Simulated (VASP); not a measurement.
# SrAlGeH (P3m1) in VASP: a series of runs, part 2 of 2

VASP 6.6.1.

### 3 Single point, PBE

The input, INCAR:

```
SYSTEM = SrAlGeH
PREC     = Accurate       ! precision mode
ENCUT    = 450            ! plane-wave cutoff, eV
EDIFF    = 1E-6           ! SCF threshold, eV
ISMEAR   = 0              ! smearing method
SIGMA    = 0.02           ! smearing width, eV
LREAL    = .False.        ! projectors in reciprocal space
LASPH    = .True.         ! aspherical terms in the spheres
NELM     = 80             ! most SCF steps
ALGO     = Fast           ! electronic algorithm
ISIF     = 2              ! what is computed and relaxed
LWAVE    = .False.        ! write WAVECAR
LCHARG   = .False.        ! write CHGCAR
GGA      = PE             ! functional
```

The input, KPOINTS:

```
Automatic mesh
0
Gamma
  4 4 3
  0 0 0
```

The input, POSCAR:

```
SrAlGeH
1.0
    4.2657904268      0.0000000000      0.0000000000
   -2.1328952134      3.6942828768      0.0000000000
    0.0000000000      0.0000000000      4.9672680000
Sr Ge Al H
1 1 1 1
Direct
    0.3333333333      0.6666666667      0.0046010000
    0.6666666667      0.3333333333      0.5612960000
    0.0000000000      0.0000000000      0.4580490000
    0.0000000000      0.0000000000      0.1052520000
```

Potentials or basis: VASP PAW PBE potentials, release 64 (Sr_sv_GW, Ge_d_GW, Al_GW, H_GW).

Command:

```bash
cat potpaw_PBE.64/Sr_sv_GW/POTCAR potpaw_PBE.64/Ge_d_GW/POTCAR potpaw_PBE.64/Al_GW/POTCAR potpaw_PBE.64/H_GW/POTCAR > POTCAR
mpirun -np 1 vasp_std > vasp.out
```

OUTCAR:

```text
SYSTEM = SrAlGeH
   PREC = Accurate
   ENCUT = 450
   EDIFF = 1E-6
   ISMEAR = 0
   LREAL = .False.
   LASPH = .True.
   NELM = 80
   ISIF = 2
   GGA = PE

 ion  position               nearest neighbor table
   1  0.333  0.667  0.005-   2 3.30   2 3.30   2 3.30
   2  0.667  0.333  0.561-   3 2.52   3 2.52   3 2.52   1 3.30   1 3.30   1 3.30
   3  0.000  0.000  0.458-   4 1.75   2 2.52   2 2.52   2 2.52
   4  0.000  0.000  0.105-   3 1.75

  LATTYP: Found a hexagonal cell.
 ALAT       =     4.2657904268
 C/A-ratio  =     1.1644425776

  Lattice vectors:

 A1 = (   4.2657904268,   0.0000000000,   0.0000000000)
 A2 = (  -2.1328952134,   3.6942828768,   0.0000000000)
 A3 = (   0.0000000000,   0.0000000000,   4.9672680000)

Analysis of symmetry for initial positions (statically):
=====================================================================
 Subroutine PRICEL returns:
 Original cell was already a primitive cell.

 Routine SETGRP: Setting up the symmetry group for a
 hexagonal supercell.

 Subroutine GETGRP returns: Found  6 space group operations
 (whereof  6 operations were pure point group operations)
 out of a pool of 24 trial point group operations.

The static configuration has the point symmetry C_3v.

Analysis of symmetry for dynamics (positions and initial velocities):
=====================================================================
 Subroutine PRICEL returns:
 Original cell was already a primitive cell.

 Routine SETGRP: Setting up the symmetry group for a
 hexagonal supercell.

 Subroutine GETGRP returns: Found  6 space group operations
 (whereof  6 operations were pure point group operations)
 out of a pool of 24 trial point group operations.

The dynamic configuration has the point symmetry C_3v.

 Subroutine INISYM returns: Found  6 space group operations
 (whereof  6 operations are pure point group operations),
 and found     1 'primitive' translations

----------------------------------------------------------------------------------------

                                     Primitive cell

  volume of cell :      78.2794

  direct lattice vectors                    reciprocal lattice vectors
     4.265790427  0.000000000  0.000000000     0.234423143  0.135344265  0.000000000
    -2.132895213  3.694282877  0.000000000     0.000000000  0.270688530  0.000000000
     0.000000000  0.000000000  4.967268000     0.000000000  0.000000000  0.201317908

  length of vectors
     4.265790427  4.265790427  4.967268000     0.270688530  0.270688530  0.201317908

  position of ions in fractional coordinates (direct lattice)
     0.333333333  0.666666667  0.004601000
     0.666666667  0.333333333  0.561296000
     0.000000000  0.000000000  0.458049000
     0.000000000  0.000000000  0.105252000

  ion indices of the primitive-cell ions
   primitive index   ion index
                 1           1
                 2           2
                 3           3
                 4           4

----------------------------------------------------------------------------------------

 KPOINTS: Automatic mesh

Automatic generation of k-mesh.
 Grid dimensions read from file:
 generate k-points for:    4    4    3

 Generating k-lattice:

  Cartesian coordinates                     Fractional coordinates (reciprocal lattice)
     0.058605786  0.033836066  0.000000000     0.250000000 -0.000000000  0.000000000
     0.000000000  0.067672132  0.000000000     0.000000000  0.250000000  0.000000000
     0.000000000  0.000000000  0.067105969     0.000000000  0.000000000  0.333333333

  Length of vectors
     0.067672132  0.067672132  0.067105969

  Shift w.r.t. Gamma in fractional coordinates (k-lattice)
     0.000000000  0.000000000  0.000000000

 Subroutine IBZKPT returns following result:
 ===========================================

 Found      9 irreducible k-points:

 Following reciprocal coordinates:
            Coordinates               Weight
  0.000000  0.000000  0.000000      1.000000
  0.250000  0.000000  0.000000      6.000000
  0.500000  0.000000  0.000000      3.000000
  0.250000  0.250000  0.000000      6.000000
  0.000000  0.000000  0.333333      2.000000
  0.250000  0.000000  0.333333      6.000000
  0.000000  0.250000  0.333333      6.000000
  0.500000  0.000000  0.333333      6.000000
  0.250000  0.250000  0.333333     12.000000
   k-points           NKPTS =      9   k-points in BZ     NKDIM =      9   number of bands    NBANDS=     18
   number of dos      NEDOS =    301   number of ions     NIONS =      4
   total plane-waves  NPLWV =  32400
   dimension x,y,z NGX =    30 NGY =   30 NGZ =   36
   dimension x,y,z NGXF=    60 NGYF=   60 NGZF=   72
   ions per type =               1   1   1   1
   NGX,Y,Z   is equivalent  to a cutoff of  11.69, 11.69, 12.05 a.u.
   NGXF,Y,Z  is equivalent  to a cutoff of  23.38, 23.38, 24.10 a.u.
 SYSTEM =  SrAlGeH
   PREC   = accura    normal or accurate (medium, high low for compatibility)
   ISTART =      0    job   : 0-new  1-cont  2-samecut
   ICHARG =      2    charge: 1-file 2-atom 10-const
   ISPIN  =      1    spin polarized calculation?
   LNONCOLLINEAR =      F non collinear calculations
   LSORBIT =      F    spin-orbit coupling
   LASPH  =      T    aspherical Exc in radial PAW
   ENCUT  =  450.0 eV  33.07 Ry    5.75 a.u.   7.38  7.38  8.59*2*pi/ulx,y,z
   NELM   =     80;   NELMIN=  2; NELMDL= -5     # of ELM steps
   EDIFF  = 0.1E-05   stopping-criterion for ELM
   LREAL  =      F    real-space projection
[... 7 lines left out ...]
   TEBEG  =    0.0;   TEEND  =   0.0 temperature during run
   PSTRESS=    0.0 pullay stress
   NELECT =      28.0000    total number of electrons
   NUPDOWN=      -1.0000    fix difference up-down
   EMIN   =  10.00;   EMAX   =-10.00  energy-range for DOS
   EFERMI =   0.00;   METHOD = LEGACY
   ISMEAR =     0;   SIGMA  =   0.02  broadening in eV -4-tet -1-fermi 0-gaus
   EFERMI_NEDOS =   21; number of points for ismear=-14 and -15
   IALGO  =     68    algorithm
   IMIX   =      4    mixing-type and parameters
     AMIX     =   0.40;   BMIX     =  1.00
     AMIX_MAG =   1.60;   BMIX_MAG =  1.00
  volume/ion in A,a.u.               =      19.57       132.06
  Fermi-wavevector in a.u.,A,eV,Ry     =   1.162104  2.196059 18.374481  1.350486
  Thomas-Fermi vector in A             =   2.298669
   LORBIT       =      0    0 simple, 1 ext, 2 COOP (PROOUT), +10 PAW based schemes
   GGA     = PE    functional components
   LHFCALC =     F    Hartree Fock is set to
   AEXX    =    0.0000 exact exchange contribution
   IVDW    =     0    specifies the selected vdW correction
   LEPSILON=     F    determine dielectric tensor
   LRPA    =     F    only Hartree local field effects (RPA)
 non-spin polarized calculation
 RMM-DIIS sequential band-by-band and
 Gauss-broadening in eV      SIGMA  =   0.02
  energy-cutoff  :      450.00
  volume of cell :       78.28
 maximum number of plane-waves:      1709
 NGX is ok and might be reduce to    30
   NGX = 15   NGY = 15   NGZ = 17

 number of electron      28.0000005 magnetization

 Free energy of the ion-electron system (eV)
  ---------------------------------------------------
  ext. energy  EPLUGINS =         0.00000000
  ---------------------------------------------------
  free energy    TOTEN  =       -19.95376945 eV

  energy without entropy =      -19.95376945  energy(sigma->0) =      -19.95376945

 E-fermi :   3.7312     XC(G=0):  -9.4681

 val. band max:        3.5611071955   @ k =   0.0000   0.0000   0.3333
 cond. band min:       4.5465075459   @ k =   0.5000   0.0000   0.0000
 fundamental gap:      0.9854003504
 Fermi energy:         3.7312071623

 k-point     1 :       0.0000    0.0000    0.0000
  band No.  band energies     occupation
      1     -31.3498      2.00000
      2     -19.7261      2.00000
      3     -19.7261      2.00000
      4     -19.6926      2.00000
      5     -19.6924      2.00000
      6     -19.6924      2.00000
[... 10 lines left out ...]
     17       7.0107      0.00000
     18       8.7466      0.00000
[... 148 lines left out ...]
 k-point     9 :       0.2500    0.2500    0.3333
  band No.  band energies     occupation
      1     -31.3378      2.00000
      2     -19.7256      2.00000
      3     -19.7233      2.00000
      4     -19.6935      2.00000
      5     -19.6929      2.00000
      6     -19.6898      2.00000
[... 10 lines left out ...]
     17       7.4764      0.00000
     18       8.4735      0.00000

------------------------ aborting loop because EDIFF is reached ----------------------------------------

  FORCE on cell =-STRESS in cart. coord.  units (eV):
  Direction    XX          YY          ZZ          XY          YZ          ZX
  --------------------------------------------------------------------------------------
  -------------------------------------------------------------------------------------
  Total        0.0256275      0.0256275     -0.2918576      0.0000000      0.0000000      0.0000000
  in kB        0.5245291      0.5245291     -5.9735748      0.0000000      0.0000000      0.0000000
  external PRESSURE =      -1.6415055 kB  Pullay stress =       0.0000000 kB

 VOLUME and BASIS-vectors are now :
 -----------------------------------------------------------------------------
  energy-cutoff  :      450.00
  volume of cell :       78.28
      direct lattice vectors                 reciprocal lattice vectors
     4.265790427  0.000000000  0.000000000     0.234423143  0.135344265  0.000000000
    -2.132895213  3.694282877  0.000000000     0.000000000  0.270688530  0.000000000
     0.000000000  0.000000000  4.967268000     0.000000000  0.000000000  0.201317908

 POSITION                                       TOTAL-FORCE (eV/Angst)
 -----------------------------------------------------------------------------------
     -0.00000      2.46286      0.02285        -0.000000     -0.000000     -0.035165
      2.13290      1.23143      2.78811         0.000000      0.000000     -0.016637
      0.00000      0.00000      2.27525        -0.000000     -0.000000      0.028387
      0.00000      0.00000      0.52281         0.000000     -0.000000      0.023415
 -----------------------------------------------------------------------------------
    total drift:                                0.000002     -0.000001      0.000966

  FREE ENERGIE OF THE ION-ELECTRON SYSTEM (eV)
  ---------------------------------------------------
  free  energy   TOTEN  =       -19.9537694468 eV

  energy  without entropy=      -19.9537694468  energy(sigma->0) =      -19.95376945
```

It took 18 s on 1 thread of Intel Xeon 6975P-C (Granite Rapids), shared host; peak memory 0.19 GiB.

Results:

- Free energy: -19.9538 eV
- Pressure: -0.2 GPa
- Largest force: 0.035 eV/Å
- Band gap on the k mesh: 0.99 eV, indirect (least direct gap 1.35 eV)

Forces on the atoms (eV/Å):
```
Sr   0.000  0.000 -0.035
Ge   0.000  0.000 -0.017
Al   0.000  0.000  0.028
H    0.000  0.000  0.023
```

Stress tensor (GPa, compression positive):
```
 0.05  0.00  0.00
 0.00  0.05  0.00
 0.00  0.00 -0.60
```

Levels at points of the mesh, in eV from the valence-band top:
| k point | band 12 | band 13 | band 14 | band 15 | band 16 | band 17 |
| --- | --- | --- | --- | --- | --- | --- |
| (0.00, 0.00, 0.00) | -1.12 | -0.28 | -0.28 | 1.61 | 3.45 | 3.45 |
| (0.50, 0.00, 0.00) | -2.91 | -1.17 | -0.36 | 0.99 | 2.50 | 3.13 |

Caveat: the k mesh is coarse (spacing up to 0.43 Å⁻¹), so the values aren't converged; the cutoff is under 1.25 times the usual one of these potentials, so pressure, stress and relaxed cells hold a basis-set (Pulay) error; an odd mesh through Γ misses points on the zone boundary, where band edges often lie. PBE gaps usually lie below the measured ones, often by a third to a half.

### 4 Single point, PBE

The input, INCAR:

```
SYSTEM = SrAlGeH
PREC = Accurate ; ENCUT = 500
EDIFF = 1E-7 ; ISMEAR = 0
SIGMA = 0.02 ; LREAL = .FALSE.
LASPH = .TRUE. ; NELM = 100
ALGO = Normal ; ISIF = 2
LWAVE = .FALSE. ; LCHARG = .FALSE.
GGA = PE ; NBANDS = 22
```

The input, KPOINTS:

```
Automatic mesh
0
G
  3 3 2
  0 0 0
```

POSCAR is that of step 3.

Potentials or basis: VASP PAW PBE potentials, release 64 (Sr_sv_GW, Ge_d_GW, Al_GW, H_GW).

Command:

```bash
cat potpaw_PBE.64/Sr_sv_GW/POTCAR potpaw_PBE.64/Ge_d_GW/POTCAR potpaw_PBE.64/Al_GW/POTCAR potpaw_PBE.64/H_GW/POTCAR > POTCAR
mpirun -np 1 vasp_std > vasp.out
```

OUTCAR:

```text
SYSTEM = SrAlGeH
   PREC = Accurate
   ENCUT = 500
   EDIFF = 1E-7
   ISMEAR = 0
   LREAL = .FALSE.
   LASPH = .TRUE.
   NELM = 100
   ISIF = 2
   GGA = PE

 ion  position               nearest neighbor table
   1  0.333  0.667  0.005-   2 3.30   2 3.30   2 3.30
   2  0.667  0.333  0.561-   3 2.52   3 2.52   3 2.52   1 3.30   1 3.30   1 3.30
   3  0.000  0.000  0.458-   4 1.75   2 2.52   2 2.52   2 2.52
   4  0.000  0.000  0.105-   3 1.75

  LATTYP: Found a hexagonal cell.
 ALAT       =     4.2657904268
 C/A-ratio  =     1.1644425776

  Lattice vectors:

 A1 = (   4.2657904268,   0.0000000000,   0.0000000000)
 A2 = (  -2.1328952134,   3.6942828768,   0.0000000000)
 A3 = (   0.0000000000,   0.0000000000,   4.9672680000)

Analysis of symmetry for initial positions (statically):
=====================================================================
 Subroutine PRICEL returns:
 Original cell was already a primitive cell.

 Routine SETGRP: Setting up the symmetry group for a
 hexagonal supercell.

 Subroutine GETGRP returns: Found  6 space group operations
 (whereof  6 operations were pure point group operations)
 out of a pool of 24 trial point group operations.

[... 148 lines left out ...]

 E-fermi :   4.0210     XC(G=0):  -9.4599

 val. band max:        3.8118975268   @ k =   0.0000   0.0000   0.5000
 cond. band min:       4.9298005077   @ k =   0.3333   0.0000   0.0000
 fundamental gap:      1.1179029808
 Fermi energy:         4.0209680920

 k-point     1 :       0.0000    0.0000    0.0000
  band No.  band energies     occupation
      1     -31.3689      2.00000
      2     -19.6502      2.00000
      3     -19.6502      2.00000
      4     -19.6316      2.00000
      5     -19.6261      2.00000
      6     -19.6261      2.00000
[... 139 lines left out ...]
     21       9.4525      0.00000
     22      10.1331      0.00000

------------------------ aborting loop because EDIFF is reached ----------------------------------------

  FORCE on cell =-STRESS in cart. coord.  units (eV):
  Direction    XX          YY          ZZ          XY          YZ          ZX
  --------------------------------------------------------------------------------------
  -------------------------------------------------------------------------------------
  Total       -0.0796073     -0.0796073     -0.2704558     -0.0000000      0.0000000      0.0000000
  in kB       -1.6293569     -1.6293569     -5.5355351     -0.0000000      0.0000000      0.0000000
  external PRESSURE =      -2.9314163 kB  Pullay stress =       0.0000000 kB

 VOLUME and BASIS-vectors are now :
 -----------------------------------------------------------------------------
  energy-cutoff  :      500.00
  volume of cell :       78.28
      direct lattice vectors                 reciprocal lattice vectors
     4.265790427  0.000000000  0.000000000     0.234423143  0.135344265  0.000000000
    -2.132895213  3.694282877  0.000000000     0.000000000  0.270688530  0.000000000
     0.000000000  0.000000000  4.967268000     0.000000000  0.000000000  0.201317908

 POSITION                                       TOTAL-FORCE (eV/Angst)
 -----------------------------------------------------------------------------------
     -0.00000      2.46286      0.02285        -0.000000      0.000000     -0.093575
      2.13290      1.23143      2.78811         0.000000     -0.000000     -0.069785
      0.00000      0.00000      2.27525        -0.000000      0.000000      0.090349
      0.00000      0.00000      0.52281         0.000000      0.000000      0.073011
 -----------------------------------------------------------------------------------
    total drift:                                0.000000     -0.000000     -0.000812

  FREE ENERGIE OF THE ION-ELECTRON SYSTEM (eV)
  ---------------------------------------------------
  free  energy   TOTEN  =       -19.7431231352 eV

  energy  without entropy=      -19.7431231352  energy(sigma->0) =      -19.74312314
```

Wall time 12 s (1 thread of AMD EPYC 9R45 (Zen 5), shared host); peak memory 0.16 GiB.

Results:

- Free energy: -19.7431 eV
- Pressure: -0.3 GPa
- Largest force: 0.094 eV/Å
- Band gap on the k mesh: 1.12 eV, indirect (least direct gap 1.54 eV)

Forces on the atoms (eV/Å):
```
Sr   0.000  0.000 -0.094
Ge   0.000  0.000 -0.070
Al   0.000  0.000  0.090
H    0.000  0.000  0.073
```

Levels at points of the mesh, in eV from the valence-band top:
```csv
k point,band 10,band 11,band 12,band 13,band 14,band 15,band 16,band 17,band 18,band 19
"(0.00, 0.00, 0.00)",-9.74,-4.60,-1.36,-0.50,-0.50,1.38,3.21,3.21,4.46,4.46
"(0.00, 0.00, 0.50)",-9.17,-5.97,-0.10,-0.10,0.00,1.54,1.98,1.98,2.88,2.88
```

Caveat: the k mesh is coarse (spacing up to 0.63 Å⁻¹), so the values aren't converged; an odd mesh through Γ misses points on the zone boundary, where band edges often lie.

### 5 Overview

| k mesh | cutoff (eV) | gap on the mesh (eV) | pressure (GPa) | largest force (eV/Å) |
| --- | --- | --- | --- | --- |
| 4 × 4 × 3 | 500 | 0.98 | -0.2 | 0.04 |
| 4 × 4 × 3 | 450 | 0.99 | -0.2 | 0.04 |
| 3 × 3 × 2 | 500 | 1.12 | -0.3 | 0.09 |

Alike in all rows: task single point; level PBE; potentials or basis VASP PAW PBE potentials, release 64 (Sr_sv_GW, Ge_d_GW, Al_GW, H_GW); no spin polarisation; cell as given; smearing gaussian 0.02 eV; the mesh is coarse, so values aren't converged.

Caveats: all runs use coarse meshes; an odd mesh through Γ misses points on the zone boundary, where band edges often lie; the cutoff is under 1.25 times the usual one of these potentials, so pressure, stress and relaxed cells hold a basis-set (Pulay) error (some runs).

Total energies depend on the potentials used, so only differences within one code and one set of settings carry meaning.
